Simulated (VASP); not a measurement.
# MgCr2O4: magnetic orders, part 3 of 3

Wanted: the lowest of several collinear orders of MgCr2O4. The start is a cell from a database of measured crystal structures.

VASP 6.6.1, plane waves and PAW; the level of theory is named at each step.

Still holding for the runs below: The magnetic state follows from one typed start and may not be the lowest.

So far, largest spin moment in the PAW sphere (μB): step 2 (magnetic order, start order ferro, PBE, DFT+U, from parallel moments) 2.95; step 3 (magnetic order, start order antiferro) 2.90.

**4. Magnetic order, start order ferri**

Level of this step: PBE, DFT+U (Cr d 3.5 eV), spin-polarised, from moments of both signs; plane waves and PAW (Mg, Cr_pv, O) (VASP).

INCAR

```
SYSTEM = MgCr2O4
PREC = Normal
ENCUT = 480
EDIFF = 1E-06
NELM = 150
ISMEAR = -1
SIGMA = 0.1
LREAL = .FALSE.
ALGO = Normal
GGA = PE
NBANDS = 67
ISPIN = 2
MAGMOM = 0 0 3 3 3 -3 0 0 0 0 0 0 0 0
LDAU = .TRUE.
LDAUTYPE = 2
LDAUL = -1 2 -1
LDAUU = 0 3.5 0
LDAUJ = 0 0 0
LDAUPRINT = 1
LASPH = .TRUE.
LMAXMIX = 4
LORBIT = 11
LWAVE = .FALSE.
LCHARG = .FALSE.
KPAR = 4
AMIX = 0.2
BMIX = 1E-04
AMIX_MAG = 0.8
BMIX_MAG = 1E-04
```

POSCAR

```
MgCr2O4
1.0
   -2.9459950000      2.9459950000      4.1583850000
    2.9459950000     -2.9459950000      4.1583850000
    2.9459950000      2.9459950000     -4.1583850000
Mg Cr O
2 4 8
Direct
    0.7500000000      0.2500000000      0.5000000000
    0.0000000000      0.0000000000      0.0000000000
    0.3750000000      0.6250000000      0.7500000000
    0.3750000000      0.1250000000      0.7500000000
    0.8750000000      0.6250000000      0.2500000000
    0.3750000000      0.6250000000      0.2500000000
    0.1348000000      0.8665000000      0.2683000000
    0.6165000000      0.8482000000      0.2317000000
    0.5982000000      0.8665000000      0.7317000000
    0.6165000000      0.3848000000      0.7683000000
    0.6152000000      0.3835000000      0.2317000000
    0.1335000000      0.8652000000      0.7317000000
    0.1518000000      0.3835000000      0.7683000000
    0.1335000000      0.4018000000      0.2683000000
```

KPOINTS

```
Automatic mesh
0
Gamma
8 8 8
0 0 0
```

Potentials, in the order of the species: Mg, Cr_pv and O (PBE family, release 64).

Command:

```sh
mpirun -np 4 vasp_std
```

The program printed:

```text
[... set-up lines as in an earlier step ...]
 entering main loop
       N       E                     dE             d eps       ncg     rms          rms(c)
DAV:   1     0.128091374748E+04    0.12809E+04   -0.51165E+04 42280   0.153E+03
DAV:   2     0.295862846987E+02   -0.12513E+04   -0.11602E+04 42599   0.472E+02
DAV:   3    -0.116088339972E+03   -0.14567E+03   -0.14249E+03 43954   0.170E+02
DAV:   4    -0.120516893336E+03   -0.44286E+01   -0.43846E+01 48636   0.299E+01
[...]
DAV:  16    -0.104207545227E+03   -0.73297E-05   -0.19048E-05 49718   0.281E-02    0.246E-02
DAV:  17    -0.104207545255E+03   -0.27489E-07   -0.16570E-05 49393   0.225E-02    0.736E-03
DAV:  18    -0.104207545504E+03   -0.24969E-06   -0.44815E-06 38901   0.116E-02
   1 F= -.10420755E+03 E0= -.10420755E+03  d E =-.149209E-06  mag=     6.0000
```

Wall time 10 min (4 MPI ranks of AMD EPYC 7R43, shared host); peak memory 5.8 GiB; 39 min of CPU time.

OUTCAR, selected parts (step 4):

```text
  Total        6.9170030      8.2105720      7.3852269      0.0000000      0.0000000      0.9246295
  in kB       76.7679328     91.1245293     81.9644876      0.0000000      0.0000000     10.2619438
  external PRESSURE =      83.2856499 kB  Pullay stress =       0.0000000 kB

 POSITION                                       TOTAL-FORCE (eV/Angst)
 -----------------------------------------------------------------------------------
      0.00000      2.94599      2.07919        -0.012480      0.000000      0.008764
      0.00000      0.00000      0.00000         0.012480      0.000000     -0.008764
      2.94599      1.47300      1.03960        -0.000000      0.000000      0.000000
      1.47300      2.94599     -1.03960        -0.000000      0.000000      0.000000
      0.00000      1.47300      5.19798        -0.000000      0.000000      0.000000
      1.47300      0.00000      3.11879        -0.000000      0.000000      0.000000
      2.94599     -1.36517      3.04810         0.033796      0.270519     -0.241359
      1.36517     -0.00000      5.12729        -0.303185      0.000000     -0.193602
      2.94600      1.36517      3.04810         0.033796     -0.270519     -0.241359
      1.58082      2.94599      0.96890         0.397560      0.000000     -0.308158
     -0.00000      1.36517      3.18948        -0.033796     -0.270519      0.241359
      4.31117      0.00000      1.11029        -0.397560      0.000000      0.308158
      2.94599      1.58082     -0.96890        -0.033796      0.270519      0.241359
      1.58082     -0.00000      1.11029         0.303185      0.000000      0.193602
 -----------------------------------------------------------------------------------
    total drift:                                0.000000      0.000000     -0.000000

  FREE ENERGIE OF THE ION-ELECTRON SYSTEM (eV)
  ---------------------------------------------------
  free  energy   TOTEN  =      -104.2075455043 eV

  energy  without entropy=     -104.2075453551  energy(sigma->0) =     -104.20754543

 magnetization (x)
# of ion       s       p       d       tot
------------------------------------------
    1        0.002   0.002   0.001   0.005
    2        0.002   0.002   0.001   0.005
    3        0.024   0.028   2.875   2.927
    4        0.024   0.028   2.875   2.926
    5        0.024   0.028   2.875   2.927
    6       -0.016  -0.027  -2.838  -2.881
    7       -0.001  -0.007   0.000  -0.008
    8       -0.001  -0.007   0.000  -0.007
    9       -0.001  -0.007   0.000  -0.008
   10       -0.002  -0.016   0.000  -0.018
   11       -0.001  -0.007   0.000  -0.008
   12       -0.002  -0.016   0.000  -0.018
   13       -0.001  -0.007   0.000  -0.008
   14       -0.001  -0.007   0.000  -0.007
--------------------------------------------------
tot          0.051  -0.012   5.787   5.826

[... 1 part as in an earlier step ...]

[... 2 further parts left out ...]
[key lines of the parts left out:]
E-fermi :   6.2536
```

The largest moment at the end is 2.93 μB, and the moments of the cell sum to 6.00 μB.

**5. Summary**

This step: collinear magnetic orders, PBE, DFT+U (Cr d 3.5 eV); plane waves and PAW (VASP 6.6.1).

Derived from the runs above.

This step gave:

```
mean moment in the lowest run : 2.904 μB
```

Orders, by row:

| order | signs | energy above the lowest (meV/magnetic atom) | total moment (μB) | mean moment on carriers (μB) | gap on the mesh (eV) | signs at the end, of the atoms given a moment |
| --- | --- | --- | --- | --- | --- | --- |
| ferro | ++++ | 26.36 | 12 | 2.948 | 2.986 | ++++ |
| antiferro | ++-- | 0 | 0 | 2.904 | 3.005 | ++-- |
| ferri | +++- | 6.3 | 6 | 2.915 | 2.994 | +++- |

**6. Summary of results**

```
lowest order                  : antiferro
mean moment in the lowest run : 2.90 μB
```

In words: The lowest run started as antiferro and holds 2.90 μB on average over the atoms that were given a moment; the next state, from ferri, lies 6.3 meV a magnetic atom higher. It ends with the signs ++-- and a net moment of 0.00 μB a cell: opposed moments that cancel. The cell was not relaxed for each state; their pressures run from 8.1 to 8.8 GPa, which can move the order. Only these collinear orders were tried, and their comparison leaves spin-orbit coupling out.

[Lines on the potential files, build, host, timing and source positions are cut from VASP's logs without a mark.]

[Logs are printed without paths, hosts, clocks, repeated set-up lines and the standing remarks that a program may print on its own settings, such as how far it seeks lower states.]

[Hosts, paths, dates, database ids (printed as entryN), source tags and the programs' standing remarks are cut or masked in the printed files.]

[Runs that stopped without an error message from VASP are left out.]

[In band tables of VASP the shares of atoms and orbitals are scaled to a sum of 1 inside the atoms' spheres.]
